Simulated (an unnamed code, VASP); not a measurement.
# Cs3Bi2Br9 in two plane-wave programs, part 2 of 2

Aim: how closely do two programs agree when they are given the same cell, functional and k mesh? The cell is taken from a series of VASP runs on this material, whose earlier steps may have relaxed, scaled or displaced it; both programs get it as it stands. Other levels of theory on this material are compared in a session of their own.

VASP 6.6.1 and the unnamed code.

So far. Step 2 (VASP: band structure, PBE): The run ends at a pressure of 1.36 GPa, with forces up to 0.34 eV/Å.

### 3. The unnamed code: band structure, PBE

Level of this step: the unnamed code beside VASP: Kohn-Sham DFT, plane waves, PBE (unnamed code).

The unnamed code runs on its default PAW (the set named soft_2) files.

The same cell, functional, mesh and smearing now go to the unnamed code, which takes its cutoff from its data sets.

Input file input.yaml:

```yaml
crystal:
  lattice:
    - [7.972, 0.0, 0.0]
    - [-3.986, 6.903954519, 0.0]
    - [0.0, 0.0, 9.867]
  atoms:
    - { symbol: Bi, position: [0.3333333333, 0.6666666667, 0.8082] }
    - { symbol: Bi, position: [0.6666666667, 0.3333333333, 0.1918] }
    - { symbol: Cs, position: [0.0, 0.0, 0.0] }
    - { symbol: Cs, position: [0.3333333333, 0.6666666667, 0.3331] }
    - { symbol: Cs, position: [0.6666666667, 0.3333333333, 0.6669] }
    - { symbol: Br, position: [0.6646999999, 0.8323499999, 0.6606] }
    - { symbol: Br, position: [0.1676500001, 0.8323499999, 0.6606] }
    - { symbol: Br, position: [0.1676500001, 0.3353000001, 0.6606] }
    - { symbol: Br, position: [0.8323499999, 0.6646999999, 0.3394] }
    - { symbol: Br, position: [0.8323499999, 0.1676500001, 0.3394] }
    - { symbol: Br, position: [0.3353000001, 0.1676500001, 0.3394] }
    - { symbol: Br, position: [0.0, 0.5, 0.0] }
    - { symbol: Br, position: [0.5, 0.0, 0.0] }
    - { symbol: Br, position: [0.5, 0.5, 0.0] }
hamiltonian:
  xc: pbe
  pseudopotentials: { kind: paw }
kpoints:
  mp_grid: { grid: [4, 4, 2] }
  band_path:
    path:
      - [0.0, 0.0, 0.0]
      - [0.14286, 0.0, 0.0]
      - [0.28571, 0.0, 0.0]
      - [0.5, 0.0, 0.0]
      - [0.47619, 0.04762, 0.0]
      - [0.40476, 0.19048, 0.0]
      - [0.35714, 0.28571, 0.0]
      - [0.28571, 0.28571, 0.0]
      - [0.19048, 0.19048, 0.0]
      - [0.04762, 0.04762, 0.0]
      - [0.0, 0.0, 0.0]
      - [0.0, 0.0, 0.14286]
      - [0.0, 0.0, 0.35714]
      - [0.0, 0.0, 0.5]
      - [0.14286, 0.0, 0.5]
      - [0.28571, 0.0, 0.5]
      - [0.5, 0.0, 0.5]
      - [0.47619, 0.04762, 0.5]
      - [0.40476, 0.19048, 0.5]
      - [0.35714, 0.28571, 0.5]
      - [0.33333, 0.33333, 0.5]
      - [0.19048, 0.19048, 0.5]
      - [0.09524, 0.09524, 0.5]
      - [0.5, 0.0, 0.5]
      - [0.5, 0.0, 0.35714]
      - [0.5, 0.0, 0.14286]
      - [0.5, 0.0, 0.0]
      - [0.33333, 0.33333, 0.14286]
      - [0.33333, 0.33333, 0.28571]
      - [0.33333, 0.33333, 0.5]
    npoints: 1
scf:
  occupations: { method: gaussian, width: 0.03 }
  n_extra_bands: 13
output:
  forces: true
  stress: true
  eigenvalues: true
  write_density: true
  write_potential: true
  elf: true
  volumetric_format: npy
```

Command:

```sh
$ dft run input.yaml --threads 4 --pin off --max-ram 9216MiB --backend cpu --events-out ev --progress --plain --runs-dir out
```

Numbers of over 12 decimals in the logs are rounded to 6 here.

The log of the run:

```text
scf.n_extra_bands = 13 over 60 filled bands (N_el = 120.0): the run solves 73 bands
Engine: dft, aarch64-unknown-linux-gnu
Pseudopotentials: kind: paw
Pseudopotential: Bi, paw, valence charge 15, recommended cutoff 420 eV (normal), Bi.paw
Pseudopotential: Cs, paw, valence charge 9, recommended cutoff 420 eV (normal), Cs.paw
Pseudopotential: Br, paw, valence charge 7, recommended cutoff 420 eV (normal), Br.paw
Functional definition: PBE
  parameter kappa = 0.804
  parameter beta = 0.066725
  exchange = pbe_x(kappa = kappa, mu = beta*pi^2/3)
  correlation = pbe_c(beta = beta)
Crystal: 14 atoms, lattice volume = 543.063 Å³
Basis set: ecut = 420 eV, 10647 PW (Γ), exchange–correlation on 108×108×144 points (8 copies of the dense FFT grid, shifted against one another)
Bands: 73, of which v1, the nominal top of the filled ones, is band 60 counted from 1 (59 counted from 0)
Symmetry: 12 space group operations
Space group: P-3m1 (ITA 164), of the structure as read, at distance tolerance 8.2e-5 Å
k-points: 8 of 32
Non-local potential: Bi, projectors of the file, l = 0: 2, l = 1: 2, l = 2: 2, l = 3: 2
Non-local potential: Cs, projectors of the file, l = 0: 3, l = 1: 2, l = 2: 2, l = 3: 2
Non-local potential: Br, projectors of the file, l = 0: 2, l = 1: 2, l = 2: 2
PAW form: soft (Blöchl's): semilocal exchange-correlation on the pseudo side does not see the compensation charge
PAW one-centre angular grid: Bi, 590 points (default); XC on 64 Gauss nodes
PAW one-centre angular grid: Cs, 194 points (default); XC on 64 Gauss nodes
PAW one-centre angular grid: Br, 110 points (default); XC on 64 Gauss nodes
Initial density: superposition of atomic densities (neutral atoms: chi_scale 0, normalization atom), corrected by the library's trained network
Initial wavefunctions: pseudopotential atomic-orbital guess
Functional: x = pbe(κ = 0.804, μ = 0.219515), c = pbe(β = 0.066725)
SCF iter   1: F=—  HF=-66871.673864 eV  |F-HF|=—  |Δ(HF+E_count)|=         —  Δρ=6.24e-4  dr2=3.38e-3  ethr=1.77e-3  ⟨swp⟩=12.6  Hψ=3376  notcnv=0  defer=6
preconditioner: auto → Resta (q_TF=auto, 2.121 Å⁻¹)  ε∞=3.2  [insulator: Δε(μ)=2.544 eV  Ē_g=10.312 eV  σ=0.030 eV  W_gap=1.00  n_scr=96 (ndim 8)  ℏωp=15.4 eV  f_vac=0.034  D(μ)=0.00/eV (n_scr^D=0)  ε∞_Penn≈3.2]
SCF iter   2: F=—  HF=-66871.680481 eV  |F-HF|=—  |Δ(HF+E_count)|=   6.62e-3  Δρ=3.49e-4  dr2=1.10e-3  ethr=2.81e-6  ⟨swp⟩=3.0  Hψ=1457  notcnv=0  defer=47
SCF iter   3: F=—  HF=-66871.680580 eV  |F-HF|=—  |Δ(HF+E_count)|=   9.91e-5  Δρ=1.61e-4  dr2=1.82e-4  ethr=9.20e-7  ⟨swp⟩=2.0  Hψ=726  notcnv=0  defer=47
SCF iter   4: F=—  HF=-66871.680704 eV  |F-HF|=—  |Δ(HF+E_count)|=   1.24e-4  Δρ=3.87e-5  dr2=1.11e-5  ethr=1.51e-7  ⟨swp⟩=2.0  Hψ=885  notcnv=0  defer=47
SCF iter   5: F=—  HF=-66871.681118 eV  |F-HF|=—  |Δ(HF+E_count)|=   4.14e-4  Δρ=8.49e-6  dr2=1.02e-6  ethr=9.24e-9  ⟨swp⟩=2.0  Hψ=893  notcnv=0  defer=47
SCF iter   6: F=—  HF=-66871.681118 eV  |F-HF|=—  |Δ(HF+E_count)|=   5.24e-7  Δρ=3.57e-6  dr2=1.06e-7  ethr=8.53e-10  ⟨swp⟩=2.0  Hψ=1008  notcnv=0  defer=47
SCF iter   7: F=-66871.681118 eV  HF=-66871.681118 eV  |F-HF|=3.75e-9  |Δ(HF+E_count)|=   5.58e-8  Δρ=8.28e-7  dr2=6.20e-9  ethr=8.33e-11  ⟨swp⟩=20.2  Hψ=5301  notcnv=0
SCF 1 converged in 7 iterations: F = -66871.681118 eV  dr2 = 6.20e-9
  greatest PAW one-centre occupation: 0.990 electrons in one spin orbital (limit 2), on the Bi atom at site 1 (counted from 0), in its partial waves of l = 2
NSCF: frozen V_eff on 30 k-points
SCF converged after 7 iterations
Free energy (F): -66871.681118 eV
Harris-Foulkes:  -66871.681118 eV  (|F-HF|=3.75e-9)
Internal energy: -66871.681118 eV  (E = F + TS)
E sigma→0 (E₀):  -66871.681118 eV
Fermi energy:    4.241967 eV
--- Per-component energies (eV) ---
  E_band       = -708.032131
  E_kinetic    = 2230.384331
  E_local      = -7381.623752  (includes V_loc(G=0)·N_el)
  E_nonlocal   = 1849.274576
  E_hartree    = 2467.629583
  E_xc         = -3208.766106
  E_vxc        = -1602.730263  (∫ρ·V_xc dr)
  E_paw        = -56745.637559  (= ΣΔE_a)
  E_vpaw       = -738.594967  (= ΣTr[D̂ρ^β])
  E_aug_tail   = -0.000871  (compensation charges beyond the density's cutoff)
  E_ewald      = -6082.941321
  E_smearing   = -0.000000  (= −TS)
  E_closure    = -0.000000  (closes the sum)
  Σ components = -66871.681118   (vs F -66871.681118, Δ=0.00e0)
--- Forces (eV/Å), atoms counted from 1 ---
  atom   1  Bi     0.00000000     0.00000000     0.33038871
  atom   2  Bi     0.00000000    -0.00000000    -0.33038871
  atom   3  Cs     0.00000000    -0.00000000     0.00000000
  atom   4  Cs    -0.00000000     0.00000000     0.00742990
  atom   5  Cs     0.00000000    -0.00000000    -0.00742990
  atom   6  Br     0.24461556     0.14122886    -0.15460952
  atom   7  Br    -0.24461556     0.14122886    -0.15460952
  atom   8  Br     0.00000000    -0.28245772    -0.15460952
  atom   9  Br    -0.00000000     0.28245772     0.15460952
  atom  10  Br     0.24461556    -0.14122886     0.15460952
  atom  11  Br    -0.24461556    -0.14122886     0.15460952
  atom  12  Br     0.00000000    -0.00000000     0.00000000
  atom  13  Br    -0.00000000    -0.00000000     0.00000000
  atom  14  Br     0.00000000     0.00000000     0.00000000
  max |Σ_I F_I| component: 5.55e-17 eV/Å
--- Stress (GPa, compression-positive) ---
        1.489052       0.000000       0.000000
        0.000000       1.489052      -0.000000
        0.000000      -0.000000       1.383904
  P = ⅓ Tr σ = 1.4540 GPa (14.540 kbar)
--- Band table (eV; the first three rows and the last of 8) ---
  k-point 0: bands = [... 56 lower, 2.2479, 2.2513, 2.2907, 2.9672, 5.5167, 6.2311, 6.2311, 7.2964, ... 9 higher]
  k-point 1: bands = [... 56 lower, 2.4252, 2.4252, 2.4263, 2.4559, 5.7415, 5.7415, 5.7688, 7.2568, ... 9 higher]
  k-point 2: bands = [... 56 lower, 2.1157, 2.2168, 2.3626, 2.9449, 5.9209, 6.1667, 6.1950, 7.2192, ... 9 higher]
  k-point 7: bands = [... 56 lower, 2.0909, 2.2174, 2.5218, 2.7065, 6.1006, 6.1643, 6.4317, 7.3050, ... 9 higher]
```

Wall time 14 s (4 threads of Arm Neoverse V2, shared host); peak memory 1.6 GiB.

### 4. Side by side

Known differences besides the potentials themselves: the cutoff is 420 eV in the unnamed code and 350 eV in VASP. Total energies have different zeros and are not compared.

Both answers:

| quantity | unnamed code | VASP | difference |
| --- | --- | --- | --- |
| pressure (GPa) | 1.45 | 1.36 | +0.09 |
| gap over the path points (eV) | 2.542 | 2.542 | 0.000 |

Forces on 7 of the 14 atoms, those with the largest forces and the largest differences (eV/Å; atoms numbered as in POSCAR):

| atom | unnamed code x, y, z | VASP x, y, z |
| --- | --- | --- |
| Bi1 | 0.000, 0.000, 0.330 | 0.000, 0.000, 0.341 |
| Bi2 | 0.000, 0.000, -0.330 | 0.000, 0.000, -0.341 |
| Br6 | 0.245, 0.141, -0.155 | 0.250, 0.144, -0.158 |
| Br7 | -0.245, 0.141, -0.155 | -0.250, 0.144, -0.158 |
| Br8 | 0.000, -0.282, -0.155 | 0.000, -0.288, -0.158 |
| Br9 | 0.000, 0.282, 0.155 | 0.000, 0.288, 0.158 |
| Br10 | 0.245, -0.141, 0.155 | 0.250, -0.144, 0.158 |

Levels at points of the path, from each program's valence-band top (eV; 4 filled, then empty):

| k (reciprocal lattice) | unnamed code | VASP |
| --- | --- | --- |
| 0.000 0.000 0.000 | -0.73 -0.72 -0.68 -0.01 2.54 3.26 3.26 | -0.72 -0.72 -0.68 -0.01 2.54 3.26 3.26 |
| 0.143 0.000 0.000 | -0.80 -0.71 -0.65 0.00 2.72 3.20 3.24 | -0.79 -0.71 -0.65 0.00 2.72 3.20 3.25 |
| 0.286 0.000 0.000 | -0.85 -0.78 -0.60 -0.06 3.00 3.21 3.23 | -0.85 -0.77 -0.60 -0.06 3.00 3.22 3.23 |
| 0.500 0.000 0.000 | -0.90 -0.60 -0.56 -0.29 3.19 3.20 3.25 | -0.89 -0.60 -0.56 -0.29 3.20 3.20 3.25 |
| 0.476 0.048 0.000 | -0.89 -0.60 -0.57 -0.29 3.13 3.21 3.30 | -0.88 -0.59 -0.56 -0.29 3.14 3.21 3.30 |
| 0.405 0.190 0.000 | -0.79 -0.64 -0.52 -0.29 2.91 3.35 3.44 | -0.79 -0.63 -0.52 -0.29 2.91 3.35 3.44 |
| 0.357 0.286 0.000 | -0.74 -0.70 -0.44 -0.34 2.83 3.44 3.46 | -0.74 -0.70 -0.43 -0.34 2.83 3.44 3.46 |
| 0.286 0.286 0.000 | -0.72 -0.70 -0.51 -0.28 2.85 3.43 3.43 | -0.71 -0.70 -0.51 -0.28 2.86 3.43 3.43 |
| 0.190 0.190 0.000 | -0.82 -0.68 -0.68 -0.08 3.03 3.23 3.23 | -0.81 -0.67 -0.67 -0.08 3.04 3.23 3.23 |
| 0.048 0.048 0.000 | -0.76 -0.70 -0.67 0.00 2.61 3.23 3.25 | -0.75 -0.70 -0.67 0.00 2.60 3.23 3.25 |

The forces differ by 3.5 meV/Å r.m.s., which is 2.4 % of the r.m.s. force of 0.14 eV/Å (both taken over all components). Among the levels compared at these points, filled levels agree within 6 meV and empty ones within 4 meV.

### 5. Results

```
difference in gap over the path points (band structure, PBE) : 5.0e-4 eV
```

The difference in gap over the path points is 5.0e-4 eV (band structure, PBE), within the 0.08 eV picked in this series as the mark of a large difference. 3 further runs of this series are not shown here. How closely two codes agree says nothing of how well the functional describes the real material.

[Lines on the potential files, build, host, timing and source positions are cut from VASP's logs without a mark.]

[Logs are printed without paths, hosts, clocks, repeated set-up lines and the standing remarks that a program may print on its own settings, such as how far it seeks lower states.]

[Hosts, paths, dates, database ids (printed as entryN), source tags and the programs' standing remarks are cut or masked in the printed files.]
